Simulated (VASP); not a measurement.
## Gap, carriers and strain in PbS

The runs below take PbS at its given cell and follow the band edges through several levels. The start is a computed cell from the Materials Project.

Main program and level: VASP 6.6.1; LDA; plane waves and PAW (Pb_d, S), in the first sound run; inputs show where later runs differ.

**1. The starting structure**

It takes space group R3m (No. 160, trigonal). Conventional cell: a = 4.225 Å, b = 4.225 Å, c = 10.356 Å, α = 90.00°, β = 90.00°, γ = 120.00°. Nearest to Pb lie 6 S at 2.96 to 3.02 Å. Nearest to S lie 6 Pb at 2.96 to 3.02 Å. Farther neighbours and most contacts between anions are not listed.

**2. Relaxation of the atoms**

The cell is kept as given; the atoms are relaxed first, so that no residual force shifts the band edges.

Input file INCAR:

```
SYSTEM = PbS
PREC = Accurate
ENCUT = 400
EDIFF = 1E-06
NELM = 100
ISMEAR = 0
SIGMA = 0.02
LREAL = .FALSE.
ALGO = Normal
GGA = CA
NBANDS = 16
LORBIT = 11
LWAVE = .FALSE.
LCHARG = .FALSE.
KPAR = 4
IBRION = 2
NSW = 40
ISIF = 2
EDIFFG = -0.005
```

Input file POSCAR:

```
PbS
1.0
    2.1126620170      1.2197459840      3.4519160000
   -2.1126620170      1.2197459840      3.4519160000
    0.0000000000     -2.4394919680      3.4519160000
Pb S
1 1
Direct
    0.0194340000      0.0194340000      0.0194340000
    0.5249640000      0.5249640000      0.5249640000
```

Input file KPOINTS:

```
Automatic mesh
0
Gamma
8 8 8
0 0 0
```

Potentials, in the order of the species: Pb_d and S (LDA family, release 64).

Run with:

```bash
$ mpirun -np 4 vasp_std
```

What it wrote:

```text
[banner, memory and clock lines left out]
running    4 mpi-ranks, on    1 nodes
 distrk:  each k-point on    1 cores,    4 groups
 distr:  one band on    1 cores,    1 groups

 POSCAR found type information on POSCAR PbS
 POSCAR found :  2 types and       2 ions
 LDA part: xc-table for (Slater(with rela. corr.)+CA(PZ))
 , standard interpolation
 POSCAR, INCAR and KPOINTS ok, starting setup
 FFT: planning ... GRIDC
 FFT: planning ... GRID_SOFT
 FFT: planning ... GRID
 WAVECAR not read
 entering main loop
       N       E                     dE             d eps       ncg     rms          rms(c)
DAV:   1     0.140838676265E+03    0.14084E+03   -0.82202E+03  2080   0.112E+03
DAV:   2    -0.203538313950E+00   -0.14104E+03   -0.13690E+03  2304   0.298E+02
DAV:   3    -0.102141211982E+02   -0.10011E+02   -0.99586E+01  2752   0.841E+01
DAV:   4    -0.104210707476E+02   -0.20695E+00   -0.20691E+00  2624   0.145E+01
DAV:   5    -0.104303563999E+02   -0.92857E-02   -0.92853E-02  3032   0.274E+00    0.432E+00
DAV:   6    -0.997067509580E+01    0.45968E+00   -0.14672E+00  3232   0.825E+00    0.304E+00
DAV:   7    -0.996360818624E+01    0.70669E-02   -0.10417E-01  2672   0.169E+00    0.169E+00
DAV:   8    -0.995966976443E+01    0.39384E-02   -0.11994E-02  2680   0.109E+00    0.230E-01
DAV:   9    -0.995931403527E+01    0.35573E-03   -0.24513E-03  3192   0.376E-01    0.803E-02
DAV:  10    -0.995933711954E+01   -0.23084E-04   -0.14557E-04  2552   0.722E-02    0.495E-02
DAV:  11    -0.995933379021E+01    0.33293E-05   -0.14971E-05  2936   0.415E-02    0.844E-03
DAV:  12    -0.995933370942E+01    0.80787E-07   -0.63612E-07  1840   0.109E-02
   1 F= -.99593337E+01 E0= -.99593337E+01  d E =-.995933E+01
 curvature:   0.00 expect dE= 0.000E+00 dE for cont linesearch  0.000E+00
 trial: gam= 0.00000 g(F)=  0.114E-05 g(S)=  0.000E+00 ort = 0.000E+00 (trialstep = 0.100E+01)
 search vector abs. value=  0.114E-05
 reached required accuracy - stopping structural energy minimisation
```

It took 5.6 s on 4 MPI ranks of AMD EPYC 9R45, shared host; peak memory 0.54 GiB; 20 s of CPU time.

The logs omit lines about the potential files and the build; timing stands in the text.

OUTCAR, selected parts (step 2):

```text
ion  position               nearest neighbor table
   1  0.019  0.019  0.019-   2 2.96   2 2.96   2 2.96   2 3.02   2 3.02   2 3.02
   2  0.525  0.525  0.525-   1 2.96   1 2.96   1 2.96   1 3.02   1 3.02   1 3.02

  LATTYP: Found a trigonal (rhomboedric) cell.
 ALAT       =     4.2269191067
 COS(alpha) =     0.5003772895

 Subroutine GETGRP returns: Found  6 space group operations
 (whereof  6 operations were pure point group operations)

The static configuration has the point symmetry C_3v.

 Found     65 irreducible k-points:

   k-points           NKPTS =     65   k-points in BZ     NKDIM =     65   number of bands    NBANDS=     16

   dimension x,y,z NGX =    28 NGY =   28 NGZ =   28
   dimension x,y,z NGXF=    56 NGYF=   56 NGZF=   56

   ENCUT  =  400.0 eV  29.40 Ry    5.42 a.u.   6.89  6.89  6.89*2*pi/ulx,y,z

   NELECT =      20.0000    total number of electrons

 k-points in reciprocal lattice and weights: Automatic mesh
   0.00000000  0.00000000  0.00000000       0.002
   0.12500000  0.00000000  0.00000000       0.012
   0.25000000  0.00000000  0.00000000       0.012
   0.37500000  0.00000000 -0.00000000       0.012
   0.50000000  0.00000000  0.00000000       0.006
   0.12500000  0.12500000  0.00000000       0.012
   0.25000000  0.12500000  0.00000000       0.023
   0.37500000  0.12500000  0.00000000       0.023
   0.50000000  0.12500000  0.00000000       0.023
[...]
-0.37500000  0.50000000  0.37500000       0.012
   0.50000000  0.50000000  0.50000000       0.002

 average (electrostatic) potential at core
       1 -91.9304       2 -86.2892

 E-fermi :   5.3507

 k-point     1 :       0.0000    0.0000    0.0000
  band No.  band energies     occupation
    ...
      6      -8.0741      2.00000
      7      -0.8221      2.00000
      8       3.2449      2.00000
      9       3.2449      2.00000
     10       3.2487      2.00000
     11      10.2695      0.00000
     12      10.2944      0.00000
     13      10.2944      0.00000
     14      12.0070      0.00000
     15      12.0070      0.00000
    ...

 k-point     2 :       0.1250    0.0000    0.0000
  band No.  band energies     occupation
    ...
      6      -7.9424      2.00000
      7      -1.2387      2.00000
      8       3.2847      2.00000
      9       3.2877      2.00000
     10       3.5465      2.00000
     11       9.1155      0.00000
     12       9.5715      0.00000
     13       9.5725      0.00000
     14      11.8798      0.00000
     15      12.3604      0.00000
    ...

 k-point     3 :       0.2500    0.0000    0.0000
  band No.  band energies     occupation
    ...
      6      -7.5763      2.00000
      7      -2.1560      2.00000
      8       3.3988      2.00000
      9       3.4019      2.00000
     10       4.1482      2.00000
     11       7.5310      0.00000
     12       8.4100      0.00000
     13       8.4121      0.00000
     14      12.0324      0.00000
     15      13.2029      0.00000
    ...

  Total       -1.2259599     -1.2259599     -1.2193143      0.0000000      0.0000000      0.0000000
  in kB      -36.8023852    -36.8023852    -36.6028880      0.0000000      0.0000000      0.0000000
  external PRESSURE =     -36.7358861 kB  Pullay stress =       0.0000000 kB

  energy-cutoff  :      400.00
  volume of cell :       53.37
      direct lattice vectors                 reciprocal lattice vectors
     2.112662017  1.219745984  3.451916000     0.236668239  0.136640472  0.096564729
    -2.112662017  1.219745984  3.451916000    -0.236668239  0.136640472  0.096564729
     0.000000000 -2.439491968  3.451916000     0.000000000 -0.273280943  0.096564729

 POSITION                                       TOTAL-FORCE (eV/Angst)
 -----------------------------------------------------------------------------------
      0.00000      0.00000      0.20125         0.000000      0.000000     -0.003437
      0.00000      0.00000      5.43639         0.000000      0.000000      0.003437
 -----------------------------------------------------------------------------------
    total drift:                                0.000000     -0.000000      0.000879

  FREE ENERGIE OF THE ION-ELECTRON SYSTEM (eV)
  ---------------------------------------------------
  free  energy   TOTEN  =        -9.9593337094 eV

  energy  without entropy=       -9.9593337094  energy(sigma->0) =       -9.95933371

 reached required accuracy - stopping structural energy minimisation

 total charge
# of ion       s       p       d       tot
------------------------------------------
    1        1.480   0.515   9.839  11.834
    2        1.351   2.306   0.000   3.657
--------------------------------------------------
tot          2.832   2.821   9.839  15.491

[... 3 further parts left out ...]
```

The gap is read on the k-mesh alone, so it is an upper bound where the band edges lie off the mesh. The run keeps the 6 symmetry operations of its start, so it cannot find a distortion of lower symmetry.

No atom moved by 0.005 Å in the relaxation.

Numbers from this step:

| Property | Result |
| --- | --- |
| SCF cycles | 12 |
| electrons | 20 |
| bands | 16 |
| irreducible k-points | 65 |
| symmetry operations | 6 |
| free energy (TOTEN) | -9.959 eV |
| Fermi energy | 5.351 eV |
| pressure | -3.674 GPa |
| metallic | no |
| valence top at k | 0.5, 0, 0 |
| conduction bottom at k | 0.5, 0, 0 |
| least direct gap at k | 0.5, 0, 0 |
| gap on the k-mesh | 0.3054 eV |
| least direct gap on the k-mesh | 0.3054 eV |

**3. Bands on a dense mesh**

A dense even mesh and a path are solved together, since either alone can miss a band edge.

INCAR, as its differences from that of step 2:

```diff
@@ -10,3 +10,3 @@
 GGA = CA
-NBANDS = 16
+NBANDS = 22
 LORBIT = 11
@@ -15,5 +15,2 @@
 KPAR = 4
-IBRION = 2
-NSW = 40
 ISIF = 2
-EDIFFG = -0.005
```

POSCAR is that of step 2.

Input file KPOINTS:

```
Automatic mesh
0
Gamma
12 12 12
0 0 0
```

Input file KPOINTS_OPT:

```
Line mode
24
Line-mode
Reciprocal
  0.00000000   0.00000000   0.00000000 GAMMA
  0.50000000   0.00000000   0.00000000 L

  0.50000000   0.00000000   0.00000000 L
  0.50000000   0.24990571  -0.24990571 B1

  0.75009429   0.50000000   0.24990571 B
  0.50000000   0.50000000   0.50000000 Z

  0.50000000   0.50000000   0.50000000 Z
  0.00000000   0.00000000   0.00000000 GAMMA

  0.00000000   0.00000000   0.00000000 GAMMA
  0.37495286   0.00000000  -0.37495286 X

  0.62504714   0.37495286   0.00000000 Q
  0.50000000   0.50000000   0.00000000 F

  0.50000000   0.50000000   0.00000000 F
  0.62504714   0.62504714   0.24990571 P1

  0.62504714   0.62504714   0.24990571 P1
  0.50000000   0.50000000   0.50000000 Z

  0.50000000   0.00000000   0.00000000 L
  0.75009429   0.37495286   0.37495286 P
```

Run with:

```bash
$ mpirun -np 4 vasp_std
```

What it wrote:

```text
[... set-up lines as in an earlier step ...]
 entering main loop
       N       E                     dE             d eps       ncg     rms          rms(c)
DAV:   1     0.156128502557E+03    0.15613E+03   -0.75964E+03  8354   0.808E+02
DAV:   2     0.227566213911E+01   -0.15385E+03   -0.14436E+03  8866   0.253E+02
DAV:   3    -0.100903843157E+02   -0.12366E+02   -0.12259E+02 10472   0.761E+01
DAV:   4    -0.104181019881E+02   -0.32772E+00   -0.32744E+00  9840   0.128E+01
DAV:   5    -0.104303940617E+02   -0.12292E-01   -0.12291E-01 11900   0.252E+00    0.430E+00
DAV:   6    -0.996972013839E+01    0.46067E+00   -0.10708E+00 13430   0.602E+00    0.303E+00
DAV:   7    -0.996307741247E+01    0.66427E-02   -0.99936E-02 10374   0.126E+00    0.170E+00
DAV:   8    -0.995897733261E+01    0.41001E-02   -0.11899E-02  9782   0.810E-01    0.227E-01
DAV:   9    -0.995847985096E+01    0.49748E-03   -0.24609E-03 12698   0.300E-01    0.913E-02
DAV:  10    -0.995851402975E+01   -0.34179E-04   -0.18120E-04  9556   0.598E-02    0.856E-02
DAV:  11    -0.995850536073E+01    0.86690E-05   -0.24825E-05 10564   0.358E-02    0.907E-03
DAV:  12    -0.995850534886E+01    0.11866E-07   -0.44033E-07  6602   0.594E-03
   1 F= -.99585053E+01 E0= -.99585053E+01  d E =-.884890E-12
 Start KPOINTS_OPT (optional k-point list driver)
k-point batch [1-189\216]
       N       E                     dE             ncg
DAV:   1     0.909284909191E+04   -0.79056E+05     8390
DAV:   2    -0.196087944714E+05   -0.28702E+05     8910
DAV:   3    -0.218966537829E+05   -0.22879E+04    10436
DAV:   4    -0.219556546649E+05   -0.59001E+02     9906
DAV:   5    -0.219578626384E+05   -0.22080E+01    11756
DAV:   6    -0.219579340227E+05   -0.71384E-01    10966
DAV:   7    -0.219579358495E+05   -0.18268E-02    12188
DAV:   8    -0.219579358712E+05   -0.21720E-04     8198
DAV:   9    -0.219579358726E+05   -0.14331E-05     7144
DAV:  10    -0.219579358731E+05   -0.49140E-06     6756
k-point batch [190-216\216]
       N       E                     dE             ncg
DAV:   1     0.815672594429E+05   -0.14675E+05     1202
DAV:   2     0.774797604378E+05   -0.40875E+04     1232
DAV:   3     0.771423592477E+05   -0.33740E+03     1528
DAV:   4     0.771330333321E+05   -0.93259E+01     1448
DAV:   5     0.771326901477E+05   -0.34318E+00     1702
DAV:   6     0.771326795046E+05   -0.10643E-01     1612
DAV:   7     0.771326793408E+05   -0.16382E-03     1722
DAV:   8     0.771326793376E+05   -0.32084E-05     1126
DAV:   9     0.771326793374E+05   -0.17989E-06     1032
```

It took 34 s on 4 MPI ranks; peak memory 1.2 GiB; 2.2 min of CPU time.

Parts of OUTCAR (step 3):

```text
The static configuration has the point symmetry C_3v.

 Found    189 irreducible k-points:

   k-points           NKPTS =    189   k-points in BZ     NKDIM =    189   number of bands    NBANDS=     22

   NELECT =      20.0000    total number of electrons

 E-fermi :   5.3503

 k-point     1 :       0.0000    0.0000    0.0000
  band No.  band energies     occupation
    ...
      6      -8.0730      2.00000
      7      -0.8216      2.00000
      8       3.2460      2.00000
      9       3.2460      2.00000
     10       3.2500      2.00000
     11      10.2693      0.00000
     12      10.2944      0.00000
     13      10.2944      0.00000
     14      12.0073      0.00000
     15      12.0073      0.00000
    ...

 k-point     2 :       0.0833   -0.0000   -0.0000
  band No.  band energies     occupation
    ...
      6      -8.0139      2.00000
      7      -1.0169      2.00000
      8       3.2638      2.00000
      9       3.2668      2.00000
     10       3.3904      2.00000
     11       9.6512      0.00000
     12       9.9273      0.00000
     13       9.9293      0.00000
     14      11.9314      0.00000
     15      12.1786      0.00000
    ...

  Total       -1.2199699     -1.2199699     -1.2123151      0.0000000      0.0000000      0.0000000
  in kB      -36.6225700    -36.6225699    -36.3927780      0.0000000      0.0000000      0.0000000
  external PRESSURE =     -36.5459726 kB  Pullay stress =       0.0000000 kB

 POSITION                                       TOTAL-FORCE (eV/Angst)
 -----------------------------------------------------------------------------------
      0.00000      0.00000      0.20125         0.000000     -0.000000      0.000380
      0.00000      0.00000      5.43639         0.000000      0.000000     -0.000380
 -----------------------------------------------------------------------------------
    total drift:                                0.000000     -0.000000      0.000933

  FREE ENERGIE OF THE ION-ELECTRON SYSTEM (eV)
  ---------------------------------------------------
  free  energy   TOTEN  =        -9.9585053489 eV

  energy  without entropy=       -9.9585053489  energy(sigma->0) =       -9.95850535

 total charge
# of ion       s       p       d       tot
------------------------------------------
    1        1.481   0.515   9.839  11.834
    2        1.351   2.306   0.000   3.657
--------------------------------------------------
tot          2.832   2.821   9.839  15.492

[... 6 parts as in an earlier step ...]

[... 6 further parts left out ...]
```

Numbers from this step:

```yaml
bands: 22
irreducible_k_points: 189
fermi_energy: 5.350 eV
pressure: -3.655 GPa
least_gap_on_mesh_and_path: 0.3048 eV
least_direct_gap_on_mesh_and_path: 0.3048 eV
```

The electronic bands at the labelled points (eV, zero at the valence-band top; v1 is the highest filled band, c1 the lowest empty one):

```
          point     v4     v3     v2     v1    c1    c2    c3    c4
              Γ  -6.09  -2.02  -2.02  -2.02  5.00  5.03  5.03  6.74
0.48 of the way  -7.34  -1.88  -1.88  -1.17  2.39  3.24  3.24  6.72
              L  -8.77  -1.64  -1.64   0.00  0.30  1.92  1.92  8.47
0.48 of the way  -8.45  -3.23  -2.78  -0.91  1.45  3.22  3.87  7.92
             B1  -7.92  -4.27  -4.27  -0.93  2.10  4.58  4.58  8.04
      jump to B  -7.92  -4.27  -4.27  -0.93  2.10  4.58  4.58  8.04
0.48 of the way  -8.38  -3.39  -2.98  -0.92  1.53  3.44  4.01  7.91
              Z  -8.76  -1.64  -1.64  -0.05  0.35  1.92  1.92  8.46
0.48 of the way  -7.51  -1.85  -1.85  -1.07  2.14  3.05  3.05  6.82
              Γ  -6.09  -2.02  -2.02  -2.02  5.00  5.03  5.03  6.74
0.48 of the way  -7.59  -2.88  -1.57  -0.59  1.50  2.51  4.08  7.41
              X  -7.95  -4.62  -2.79  -2.40  3.25  4.03  4.93  6.14
      jump to Q  -7.95  -4.62  -2.79  -2.40  3.25  4.03  4.93  6.14
0.48 of the way  -7.49  -4.91  -3.15  -3.00  3.84  5.00  5.27  5.45
              F  -7.22  -5.03  -3.29  -3.28  3.83  5.42  5.51  5.53
0.48 of the way  -7.45  -4.93  -3.17  -3.04  3.85  5.07  5.29  5.45
             P1  -7.95  -4.62  -2.80  -2.40  3.24  4.03  4.94  6.15
0.48 of the way  -8.47  -3.32  -2.17  -1.39  1.81  2.79  3.85  7.64
              Z  -8.76  -1.64  -1.64  -0.05  0.35  1.92  1.92  8.46
      jump to L  -8.77  -1.64  -1.64   0.00  0.30  1.92  1.92  8.47
0.48 of the way  -8.52  -3.14  -2.11  -1.27  1.64  2.68  3.68  7.76
              P  -7.95  -4.62  -2.80  -2.40  3.24  4.03  4.94  6.15
```

Of the projections kept (Pb, S), the largest for each band there; the rest of the weight can lie on other orbitals:

```
point       v4      v3      v2      v1       c1       c2       c3       c4
    Γ  Pb 0.65  S 0.87  S 0.87  S 0.87  Pb 0.86  Pb 0.86  Pb 0.86  Pb 1.00
    L  Pb 0.90  S 0.94  S 0.94  S 0.62  Pb 0.70  Pb 1.00  Pb 1.00   S 0.66
   B1  Pb 0.95  S 0.67  S 0.67  S 0.81  Pb 0.90   S 0.66   S 0.66  Pb 0.83
    B  Pb 0.95  S 0.67  S 0.67  S 0.81  Pb 0.90   S 0.66   S 0.66  Pb 0.83
    Z  Pb 0.90  S 0.94  S 0.94  S 0.59  Pb 0.64  Pb 1.00  Pb 1.00   S 0.65
    Γ  Pb 0.65  S 0.87  S 0.87  S 0.87  Pb 0.86  Pb 0.86  Pb 0.86  Pb 1.00
```

The electronic bands as a text plot (rows in eV, shown from -8.0 to 6.3 only; labels by their first letter):

```
    6.0 |                                      +     +
    5.4 |                                       +++++
    4.8 |++           +++           ++++      +++   +++        ++
    4.2 | ++        +++ +++        +   +++++++ +     + +      +
    3.6 |  ++      ++     +       ++    +     +++++++++ +      ++
    3.0 |    +    ++       +     ++     ++   ++       ++++   ++ +
    2.4 |   + +   +        ++  +++        ++++         + ++ ++ +
    1.8 |    + +++  ++++++   ++          +              + +++ +
    1.2 |     +    +      ++    +         +++            +   +
    0.6 |      ++++         ++++                          +++
    0.0 |       **           **                            *
   -0.5 |     **  *        **  **         **              * *
   -1.1 |   **     ********      **     **  *           **   *
   -1.7 |**********         *******************        * *******
   -2.3 |         **       **         ****   ***     *****    ***
   -2.9 |          **     **              *    *** ****      *  *
   -3.5 |           **   **                **     **    *     *
   -4.1 |            ****                    **        *       *
   -4.7 |                                      *** ****         *
   -5.3 |                                         *
   -5.9 |*                          ***
   -6.5 | **                       *   *
   -7.1 |   *                     *     **       ***
   -7.7 |    *        **         *        *    **   **
         Γ      L     B|B    Z       Γ        X|Q F  P    Z|L   P
```

At this level the gap is 0.30 eV. At -3.7 GPa the cell is away from the equilibrium volume of this level: left free, it would shrink.

(Continued in part 2 of 11.)

[Lines on the potential files, build, host, timing and source positions are cut from VASP's logs without a mark.]

[Logs are printed without paths, hosts, clocks, repeated set-up lines and the standing remarks that a program may print on its own settings, such as how far it seeks lower states.]

[Hosts, paths, dates, database ids (printed as entryN), source tags and the programs' standing remarks are cut or masked in the printed files.]

[In band tables of VASP the shares of atoms and orbitals are scaled to a sum of 1 inside the atoms' spheres.]
